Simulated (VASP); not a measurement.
# Gap, carriers and strain in K2Se, part 7 of 8

The runs below take K2Se at its given cell and follow the band edges through several levels. The start is a cell from a database of measured crystal structures.

VASP 6.6.1, plane waves and PAW; the level of theory is named at each step.

So far, least gap on mesh and path (eV): step 3 (bands on a dense mesh, LDA) 1.90; step 5 (bands with spin-orbit coupling, LDA, spin-orbit coupling) 1.81; step 8 (bands on the mesh of the strain series, LDA) 1.90; step 10 (bands of the strained cell, strain hydrostatic -0.5 %, LDA) 1.93.

**13. Strained cell, atoms relaxed, strain along x -0.5 %**

Level of this step: LDA; plane waves and PAW (K_sv, Se) (VASP).

Contents of INCAR:

```
SYSTEM = K2Se
PREC = Accurate
ENCUT = 400
EDIFF = 1E-06
NELM = 100
ISMEAR = 0
SIGMA = 0.02
LREAL = .FALSE.
ALGO = Normal
GGA = CA
NBANDS = 18
LORBIT = 11
LWAVE = .FALSE.
LCHARG = .FALSE.
KPAR = 4
IBRION = 2
NSW = 30
ISIF = 2
EDIFFG = -0.003
```

Contents of POSCAR:

```
K2Se
1.0
    0.0000000000      3.8380000000      3.8380000000
    3.8188100000      0.0000000000      3.8380000000
    3.8188100000      3.8380000000      0.0000000000
K Se
2 1
Direct
    0.2500000000      0.2500000000      0.2500000000
    0.7500000000      0.7500000000      0.7500000000
    0.0000000000      0.0000000000      0.0000000000
```

Contents of KPOINTS:

```
Automatic mesh
0
Gamma
6 6 6
0 0 0
```

The projector-augmented-wave data sets are K_sv and Se (LDA family, release 64).

Command:

```console
> mpirun -np 4 vasp_std
```

Output:

```text
[... set-up lines as in an earlier step ...]
 entering main loop
       N       E                     dE             d eps       ncg     rms          rms(c)
DAV:   1     0.131830325780E+03    0.13183E+03   -0.96103E+03  1080   0.941E+02
DAV:   2     0.830330882332E+00   -0.13100E+03   -0.12818E+03  1178   0.293E+02
DAV:   3    -0.106725864567E+02   -0.11503E+02   -0.11473E+02  1982   0.641E+01
DAV:   4    -0.109209053959E+02   -0.24832E+00   -0.24819E+00  1574   0.898E+00
[...]
DAV:  12    -0.986595831484E+01   -0.19534E-04   -0.82184E-05  1320   0.368E-02    0.489E-02
DAV:  13    -0.986595023947E+01    0.80754E-05   -0.10447E-04  1346   0.362E-02    0.583E-03
DAV:  14    -0.986595020298E+01    0.36492E-07   -0.41821E-06  1272   0.133E-02
   1 F= -.98659502E+01 E0= -.98659502E+01  d E =-.986595E+01
[...]
reached required accuracy - stopping structural energy minimisation
```

The job ended after 16 s (4 MPI ranks of AMD EPYC 7R43, shared host; peak memory 0.66 GiB; 63 s of CPU time).

Parts of OUTCAR (step 13):

```text
  Total       -0.9080015     -0.9814334     -0.9814334      0.0000000      0.0000000      0.0000000
  in kB      -12.9309117    -13.9766615    -13.9766615      0.0000000      0.0000000      0.0000000
  external PRESSURE =     -13.6280782 kB  Pullay stress =       0.0000000 kB

 POSITION                                       TOTAL-FORCE (eV/Angst)
 -----------------------------------------------------------------------------------
      1.90941      1.91900      1.91900        -0.000000     -0.000000     -0.000000
      5.72822      5.75700      5.75700         0.000000      0.000000      0.000000
      0.00000      0.00000      0.00000         0.000000     -0.000000      0.000000
 -----------------------------------------------------------------------------------
    total drift:                                0.000000      0.000000      0.000000

  FREE ENERGIE OF THE ION-ELECTRON SYSTEM (eV)
  ---------------------------------------------------
  free  energy   TOTEN  =        -9.8659502030 eV

  energy  without entropy=       -9.8659502030  energy(sigma->0) =       -9.86595020

[... 1 part as in an earlier step ...]

[... 3 further parts left out ...]
[key lines of the parts left out:]
E-fermi :  -0.7439
```

The run keeps the 16 symmetry operations of its start, so it cannot find a distortion of lower symmetry.

The forces vanish from the start, and no atom moves.

**14. Bands of the strained cell, strain along x -0.5 %**

INCAR: that of step 13 with these lines changed.

```diff
@@ -10,3 +10,3 @@
 GGA = CA
-NBANDS = 18
+NBANDS = 25
 LORBIT = 11
@@ -15,5 +15,2 @@
 KPAR = 4
-IBRION = 2
-NSW = 30
 ISIF = 2
-EDIFFG = -0.003
```

POSCAR is that of step 13.

KPOINTS is that of step 13.

Contents of KPOINTS_OPT:

```
Line mode
16
Line-mode
Reciprocal
  0.00000000   0.00000000   0.00000000 GAMMA
  0.50000000   0.00000000   0.50000000 X

  0.50000000   0.00000000   0.50000000 X
  0.75251888   0.25251888   0.50000000 Y

  0.75251888   0.25251888   0.50000000 Y
  0.75251888   0.37625944   0.37625944 S

  0.75251888   0.37625944   0.37625944 S
  0.00000000   0.00000000   0.00000000 GAMMA

  0.00000000   0.00000000   0.00000000 GAMMA
  0.00000000  -0.50000000  -0.50000000 Z

  0.00000000  -0.50000000  -0.50000000 Z
  0.24748112  -0.37625944  -0.37625944 S1

  0.24748112  -0.37625944  -0.37625944 S1
  0.50000000   0.00000000   0.00000000 N

  0.50000000   0.00000000   0.00000000 N
  0.50000000  -0.25000000   0.25000000 P

  0.50000000  -0.25000000   0.25000000 P
  0.24748112  -0.50000000  -0.25251888 Y1

  0.24748112  -0.50000000  -0.25251888 Y1
  0.00000000  -0.50000000  -0.50000000 Z

  0.50000000   0.00000000   0.50000000 X
  0.50000000  -0.25000000   0.25000000 P
```

Command:

```console
> mpirun -np 4 vasp_std
```

Output:

```text
[... set-up lines as in an earlier step ...]
 entering main loop
       N       E                     dE             d eps       ncg     rms          rms(c)
DAV:   1     0.135455514516E+03    0.13546E+03   -0.90907E+03  1500   0.678E+02
DAV:   2    -0.313523401783E+00   -0.13577E+03   -0.13101E+03  1781   0.235E+02
DAV:   3    -0.106766888990E+02   -0.10363E+02   -0.10306E+02  2767   0.449E+01
DAV:   4    -0.109226231251E+02   -0.24593E+00   -0.24572E+00  2064   0.656E+00
[...]
DAV:  12    -0.986594283931E+01   -0.28499E-04   -0.27240E-04  2029   0.478E-02    0.373E-02
DAV:  13    -0.986595079112E+01   -0.79518E-05   -0.45704E-05  1871   0.172E-02    0.763E-03
DAV:  14    -0.986595014563E+01    0.64548E-06   -0.63848E-06  1862   0.745E-03
   1 F= -.98659501E+01 E0= -.98659501E+01  d E =-.282545E-51
 Start KPOINTS_OPT (optional k-point list driver)
k-point batch [1-30\176]
       N       E                     dE             ncg
DAV:   1    -0.491128615766E+04   -0.17480E+05     1500
DAV:   2    -0.896546252657E+04   -0.40542E+04     1767
DAV:   3    -0.927536256766E+04   -0.30990E+03     2798
DAV:   4    -0.928433387872E+04   -0.89713E+01     2102
DAV:   5    -0.928460600467E+04   -0.27213E+00     2455
DAV:   6    -0.928460839553E+04   -0.23909E-02     2056
DAV:   7    -0.928460843528E+04   -0.39752E-04     2504
DAV:   8    -0.928460843584E+04   -0.55783E-06     1776
[...]
k-point batch [151-176\176]
       N       E                     dE             ncg
DAV:   1    -0.195220121283E+04   -0.19250E+05     1300
DAV:   2    -0.545890155851E+04   -0.35067E+04     1532
DAV:   3    -0.573013594387E+04   -0.27123E+03     2414
DAV:   4    -0.573798796523E+04   -0.78520E+01     1870
DAV:   5    -0.573823261004E+04   -0.24464E+00     2087
DAV:   6    -0.573823729858E+04   -0.46885E-02     1912
DAV:   7    -0.573823734046E+04   -0.41875E-04     2056
DAV:   8    -0.573823734179E+04   -0.13370E-05     1616
DAV:   9    -0.573823734185E+04   -0.56059E-07     1456
```

Wall time 75 s (4 MPI ranks); peak memory 0.83 GiB; 4.9 min of CPU time.

From OUTCAR (step 14):

```text
  Total       -0.9089301     -0.9823676     -0.9823676      0.0000000      0.0000000      0.0000000
  in kB      -12.9441360    -13.9899644    -13.9899644      0.0000000      0.0000000      0.0000000
  external PRESSURE =     -13.6413549 kB  Pullay stress =       0.0000000 kB

 POSITION                                       TOTAL-FORCE (eV/Angst)
 -----------------------------------------------------------------------------------
      1.90941      1.91900      1.91900         0.000000      0.000000      0.000000
      5.72822      5.75700      5.75700        -0.000000     -0.000000     -0.000000
      0.00000      0.00000      0.00000        -0.000000      0.000000      0.000000
 -----------------------------------------------------------------------------------
    total drift:                                0.000000      0.000000      0.000000

  FREE ENERGIE OF THE ION-ELECTRON SYSTEM (eV)
  ---------------------------------------------------
  free  energy   TOTEN  =        -9.8659501456 eV

  energy  without entropy=       -9.8659501456  energy(sigma->0) =       -9.86595015

[... 1 part as in an earlier step ...]

[... 2 further parts left out ...]
[key lines of the parts left out:]
E-fermi :  -0.6396
```

Electronic bands along the path, in eV, zero at the valence-band top; v1 is the highest filled band, c1 the lowest empty one:

```
          point     v3     v2     v1    c1    c2    c3    c4
              Γ  -0.15  -0.15  -0.15  1.91  5.14  5.15  7.15
0.47 of the way  -0.59  -0.08  -0.08  3.18  4.63  5.52  5.99
              X  -0.82   0.00   0.00  3.18  4.75  6.20  6.34
0.47 of the way  -0.72  -0.12  -0.01  3.28  4.90  5.94  6.40
              Y  -0.43  -0.43  -0.03  3.42  5.31  5.37  6.14
0.47 of the way  -0.55  -0.30  -0.02  3.43  5.07  5.67  6.18
              S  -0.61  -0.25  -0.01  3.43  4.93  5.98  6.22
0.47 of the way  -0.57  -0.16  -0.07  3.53  4.90  5.19  6.21
              Γ  -0.15  -0.15  -0.15  1.91  5.14  5.15  7.15
0.47 of the way  -0.59  -0.08  -0.08  3.19  4.66  5.52  5.98
              Z  -0.81  -0.01  -0.01  3.19  4.73  6.21  6.38
0.47 of the way  -0.76  -0.07  -0.01  3.24  4.79  6.23  6.24
             S1  -0.61  -0.25  -0.01  3.43  4.93  5.98  6.22
0.47 of the way  -0.60  -0.22  -0.03  3.88  4.78  5.62  5.63
              N  -0.71  -0.04  -0.04  4.29  4.52  5.35  5.38
0.47 of the way  -0.59  -0.23  -0.02  3.88  4.80  5.56  5.65
              P  -0.43  -0.43  -0.02  3.43  5.34  5.34  6.17
0.47 of the way  -0.61  -0.25  -0.01  3.44  4.96  5.93  6.22
             Y1  -0.43  -0.43  -0.03  3.42  5.31  5.37  6.14
0.47 of the way  -0.69  -0.15  -0.02  3.31  4.91  5.91  6.45
              Z  -0.81  -0.01  -0.01  3.19  4.73  6.21  6.38
      jump to X  -0.82   0.00   0.00  3.18  4.75  6.20  6.34
0.53 of the way  -0.69  -0.15  -0.01  3.31  4.93  5.89  6.42
              P  -0.43  -0.43  -0.02  3.43  5.34  5.34  6.17
```

Of the projections kept (K, Se), the largest for each band there; the rest of the weight can lie on other orbitals:

```
point       v3       v2       v1      c1      c2      c3       c4
    Γ  Se 0.93  Se 0.93  Se 0.93  K 0.51  K 0.94  K 0.94   K 0.71
    X  Se 0.90  Se 0.92  Se 0.92  K 0.91  K 0.91  K 0.99  Se 0.65
    Y  Se 0.91  Se 0.90  Se 0.91  K 0.80  K 0.70  K 0.70   K 0.87
    S  Se 0.90  Se 0.90  Se 0.92  K 0.79  K 0.76  K 0.50   K 0.90
    Γ  Se 0.93  Se 0.93  Se 0.93  K 0.51  K 0.94  K 0.94   K 0.71
    Z  Se 0.90  Se 0.92  Se 0.92  K 0.91  K 0.91  K 1.00  Se 0.65
```

Between step 8 and this run (strain along x -0.5 %) the value for the least gap on mesh and path moves from 1.90 eV to 1.91 eV.

**15. Strained cell, atoms relaxed, strain along x 0.5 %**

INCAR: that of step 14 with these lines changed.

```diff
@@ -10,3 +10,3 @@
 GGA = CA
-NBANDS = 25
+NBANDS = 18
 LORBIT = 11
@@ -15,2 +15,5 @@
 KPAR = 4
+IBRION = 2
+NSW = 30
 ISIF = 2
+EDIFFG = -0.003
```

Contents of POSCAR:

```
K2Se
1.0
    0.0000000000      3.8380000000      3.8380000000
    3.8571900000      0.0000000000      3.8380000000
    3.8571900000      3.8380000000      0.0000000000
K Se
2 1
Direct
    0.2500000000      0.2500000000      0.2500000000
    0.7500000000      0.7500000000      0.7500000000
    0.0000000000      0.0000000000      0.0000000000
```

KPOINTS is that of step 14.

Command:

```console
> mpirun -np 4 vasp_std
```

Output:

```text
[... set-up lines as in an earlier step ...]
 entering main loop
       N       E                     dE             d eps       ncg     rms          rms(c)
DAV:   1     0.133974556023E+03    0.13397E+03   -0.95338E+03  1080   0.938E+02
DAV:   2     0.783957574496E+00   -0.13319E+03   -0.13024E+03  1190   0.294E+02
DAV:   3    -0.106204210299E+02   -0.11404E+02   -0.11371E+02  1928   0.631E+01
DAV:   4    -0.109131174200E+02   -0.29270E+00   -0.29253E+00  1566   0.953E+00
[...]
DAV:  12    -0.985597719861E+01   -0.24373E-04   -0.12569E-04  1278   0.421E-02    0.505E-02
DAV:  13    -0.985596476708E+01    0.12432E-04   -0.10537E-04  1274   0.339E-02    0.595E-03
DAV:  14    -0.985596529744E+01   -0.53036E-06   -0.35327E-06  1142   0.119E-02
   1 F= -.98559653E+01 E0= -.98559653E+01  d E =-.985597E+01
[...]
reached required accuracy - stopping structural energy minimisation
```

Wall time 13 s (4 MPI ranks); peak memory 0.64 GiB; 48 s of CPU time.

From OUTCAR (step 15):

```text
  Total       -1.1180770     -1.0436470     -1.0436470      0.0000000      0.0000000      0.0000000
  in kB      -15.7641780    -14.7147624    -14.7147624      0.0000000      0.0000000      0.0000000
  external PRESSURE =     -15.0645676 kB  Pullay stress =       0.0000000 kB

 POSITION                                       TOTAL-FORCE (eV/Angst)
 -----------------------------------------------------------------------------------
      1.92860      1.91900      1.91900        -0.000000     -0.000000     -0.000000
      5.78579      5.75700      5.75700         0.000000      0.000000      0.000000
      0.00000      0.00000      0.00000         0.000000     -0.000000      0.000000
 -----------------------------------------------------------------------------------
    total drift:                                0.000000      0.000000      0.000000

  FREE ENERGIE OF THE ION-ELECTRON SYSTEM (eV)
  ---------------------------------------------------
  free  energy   TOTEN  =        -9.8559652974 eV

  energy  without entropy=       -9.8559652974  energy(sigma->0) =       -9.85596530

[... 2 parts as in an earlier step ...]

[... 2 further parts left out ...]
[key lines of the parts left out:]
E-fermi :  -0.6863
```

The forces vanish from the start, and no atom moves.

**16. Bands of the strained cell, strain along x 0.5 %**

INCAR: that of step 15 with these lines changed.

```diff
@@ -10,3 +10,3 @@
 GGA = CA
-NBANDS = 18
+NBANDS = 25
 LORBIT = 11
@@ -15,5 +15,2 @@
 KPAR = 4
-IBRION = 2
-NSW = 30
 ISIF = 2
-EDIFFG = -0.003
```

POSCAR is that of step 15.

KPOINTS is that of step 15.

Contents of KPOINTS_OPT:

```
Line mode
16
Line-mode
Reciprocal
  0.00000000   0.00000000   0.00000000 GAMMA
 -0.50000000  -0.50000000   0.00000000 X

 -0.50000000  -0.50000000   0.00000000 X
 -0.74751863  -0.50000000  -0.24751863 Y

 -0.74751863  -0.50000000  -0.24751863 Y
 -0.74751863  -0.37375931  -0.37375931 S

 -0.74751863  -0.37375931  -0.37375931 S
  0.00000000   0.00000000   0.00000000 GAMMA

  0.00000000   0.00000000   0.00000000 GAMMA
  0.00000000   0.50000000   0.50000000 Z

  0.00000000   0.50000000   0.50000000 Z
 -0.25248137   0.37375931   0.37375931 S1

 -0.25248137   0.37375931   0.37375931 S1
 -0.50000000   0.00000000   0.00000000 N

 -0.50000000   0.00000000   0.00000000 N
 -0.50000000  -0.25000000   0.25000000 P

 -0.50000000  -0.25000000   0.25000000 P
 -0.25248137   0.24751863   0.50000000 Y1

 -0.25248137   0.24751863   0.50000000 Y1
  0.00000000   0.50000000   0.50000000 Z

 -0.50000000  -0.50000000   0.00000000 X
 -0.50000000  -0.25000000   0.25000000 P
```

Command:

```console
> mpirun -np 4 vasp_std
```

Output:

```text
[... set-up lines as in an earlier step ...]
 entering main loop
       N       E                     dE             d eps       ncg     rms          rms(c)
DAV:   1     0.137816056108E+03    0.13782E+03   -0.90692E+03  1500   0.675E+02
DAV:   2     0.430138762231E-01   -0.13777E+03   -0.13203E+03  1797   0.237E+02
DAV:   3    -0.106406427441E+02   -0.10684E+02   -0.10623E+02  2752   0.451E+01
DAV:   4    -0.109157912975E+02   -0.27515E+00   -0.27489E+00  2120   0.688E+00
[...]
DAV:  13    -0.985596663832E+01   -0.90295E-05   -0.50394E-05  1835   0.179E-02    0.757E-03
DAV:  14    -0.985596525854E+01    0.13798E-05   -0.10040E-05  1836   0.893E-03    0.318E-03
DAV:  15    -0.985596530381E+01   -0.45271E-07   -0.51346E-07  1374   0.247E-03
   1 F= -.98559653E+01 E0= -.98559653E+01  d E =-.104288E-36
 Start KPOINTS_OPT (optional k-point list driver)
k-point batch [1-30\176]
       N       E                     dE             ncg
DAV:   1    -0.506957369160E+04   -0.18062E+05     1500
DAV:   2    -0.900760104594E+04   -0.39380E+04     1770
DAV:   3    -0.930624848868E+04   -0.29865E+03     2847
DAV:   4    -0.931467297945E+04   -0.84245E+01     2103
DAV:   5    -0.931494015112E+04   -0.26717E+00     2472
DAV:   6    -0.931494288681E+04   -0.27357E-02     2015
DAV:   7    -0.931494292057E+04   -0.33759E-04     2544
DAV:   8    -0.931494292113E+04   -0.56329E-06     1784
[...]
k-point batch [151-176\176]
       N       E                     dE             ncg
DAV:   1    -0.189528777807E+04   -0.19408E+05     1300
DAV:   2    -0.542251263853E+04   -0.35272E+04     1507
DAV:   3    -0.569055820015E+04   -0.26805E+03     2422
DAV:   4    -0.569843504760E+04   -0.78768E+01     1872
DAV:   5    -0.569865918692E+04   -0.22414E+00     2088
DAV:   6    -0.569866462815E+04   -0.54412E-02     1864
DAV:   7    -0.569866468541E+04   -0.57259E-04     2152
DAV:   8    -0.569866468586E+04   -0.44751E-06     1576
```

Run time: 69 s. Hardware: 4 MPI ranks; peak memory 0.8 GiB.

OUTCAR, selected parts (step 16):

```text
  Total       -1.1164964     -1.0420596     -1.0420596      0.0000000      0.0000000      0.0000000
  in kB      -15.7418928    -14.6923813    -14.6923813      0.0000000      0.0000000      0.0000000
  external PRESSURE =     -15.0422184 kB  Pullay stress =       0.0000000 kB

 POSITION                                       TOTAL-FORCE (eV/Angst)
 -----------------------------------------------------------------------------------
      1.92860      1.91900      1.91900         0.000000      0.000000      0.000000
      5.78579      5.75700      5.75700        -0.000000     -0.000000     -0.000000
      0.00000      0.00000      0.00000        -0.000000      0.000000     -0.000000
 -----------------------------------------------------------------------------------
    total drift:                                0.000000      0.000000      0.000000

  FREE ENERGIE OF THE ION-ELECTRON SYSTEM (eV)
  ---------------------------------------------------
  free  energy   TOTEN  =        -9.8559653038 eV

  energy  without entropy=       -9.8559653038  energy(sigma->0) =       -9.85596530

[... 2 parts as in an earlier step ...]

[... 1 further part left out ...]
[key lines of the parts left out:]
E-fermi :  -0.7055
```

The electronic bands at the labelled points (eV, zero at the valence-band top; v1 is the highest filled band, c1 the lowest empty one):

```
          point     v3     v2     v1    c1    c2    c3    c4
              Γ  -0.15  -0.14  -0.14  1.89  5.13  5.15  7.10
0.47 of the way  -0.58  -0.08  -0.08  3.16  4.64  5.51  5.95
              X  -0.80  -0.01  -0.01  3.18  4.72  6.19  6.32
0.47 of the way  -0.71  -0.12  -0.02  3.28  4.85  5.96  6.37
              Y  -0.43  -0.42  -0.03  3.43  5.29  5.35  6.13
0.47 of the way  -0.55  -0.30  -0.02  3.43  5.08  5.59  6.16
              S  -0.60  -0.25   0.00  3.44  4.94  5.88  6.20
0.53 of the way  -0.54  -0.14  -0.08  3.25  5.02  5.15  6.34
              Γ  -0.15  -0.14  -0.14  1.89  5.13  5.15  7.10
0.53 of the way  -0.65  -0.06  -0.06  3.35  4.56  5.62  5.69
              Z  -0.81   0.00   0.00  3.17  4.73  6.18  6.28
0.47 of the way  -0.76  -0.06   0.00  3.23  4.80  6.14  6.20
             S1  -0.60  -0.25   0.00  3.44  4.94  5.88  6.20
0.47 of the way  -0.59  -0.22  -0.02  3.88  4.74  5.57  5.63
              N  -0.70  -0.04  -0.03  4.25  4.50  5.34  5.36
0.47 of the way  -0.59  -0.22  -0.03  3.87  4.76  5.54  5.62
              P  -0.42  -0.42  -0.03  3.42  5.32  5.32  6.10
0.53 of the way  -0.60  -0.25  -0.01  3.43  4.92  5.92  6.20
             Y1  -0.43  -0.42  -0.03  3.43  5.29  5.35  6.13
0.47 of the way  -0.69  -0.15  -0.01  3.31  4.92  5.83  6.40
              Z  -0.81   0.00   0.00  3.17  4.73  6.18  6.28
      jump to X  -0.80  -0.01  -0.01  3.18  4.72  6.19  6.32
0.47 of the way  -0.71  -0.12  -0.02  3.28  4.86  5.93  6.39
              P  -0.42  -0.42  -0.03  3.42  5.32  5.32  6.10
```

Of the projections kept (K, Se), the largest for each band there; the rest of the weight can lie on other orbitals:

```
point       v3       v2       v1      c1      c2      c3       c4
    Γ  Se 0.93  Se 0.93  Se 0.93  K 0.51  K 0.94  K 0.94   K 0.71
    X  Se 0.90  Se 0.92  Se 0.92  K 0.91  K 0.91  K 0.99  Se 0.64
    Y  Se 0.91  Se 0.91  Se 0.92  K 0.79  K 0.70  K 0.69   K 0.86
    S  Se 0.90  Se 0.90  Se 0.92  K 0.78  K 0.75  K 0.50   K 0.90
    Γ  Se 0.93  Se 0.93  Se 0.93  K 0.51  K 0.94  K 0.94   K 0.71
    Z  Se 0.90  Se 0.92  Se 0.92  K 0.91  K 0.91  K 1.00  Se 0.65
```

Between step 8 and this run (strain along x 0.5 %) the value for the least gap on mesh and path moves from 1.90 eV to 1.89 eV.

**17. Deformation of the gap**

This step: gap under strain, LDA; plane waves and PAW (VASP 6.6.1).

The slopes are differences of the gaps above.

Derived from the runs above.

Linear strain along the axis, or along all three; slopes differ where strain splits an edge or moves it to another point. Gap under strain:

```
     strain  gap at -0.5 % (eV)  gap unstrained (eV)  gap at +0.5 % (eV)  slope under compression (eV per unit strain)  slope under tension (eV per unit strain)
hydrostatic               1.934                1.904               1.875                                         -5.98                                      -5.9
    along x                1.91                1.904                1.89                                         -1.18                                     -2.94
```

(Part 7 of 8 ends here.)

[Lines on the potential files, build, host, timing and source positions are cut from VASP's logs without a mark.]

[Logs are printed without paths, hosts, clocks, repeated set-up lines and the standing remarks that a program may print on its own settings, such as how far it seeks lower states.]

[Hosts, paths, dates, database ids (printed as entryN), source tags and the programs' standing remarks are cut or masked in the printed files.]

[In band tables of VASP the shares of atoms and orbitals are scaled to a sum of 1 inside the atoms' spheres.]
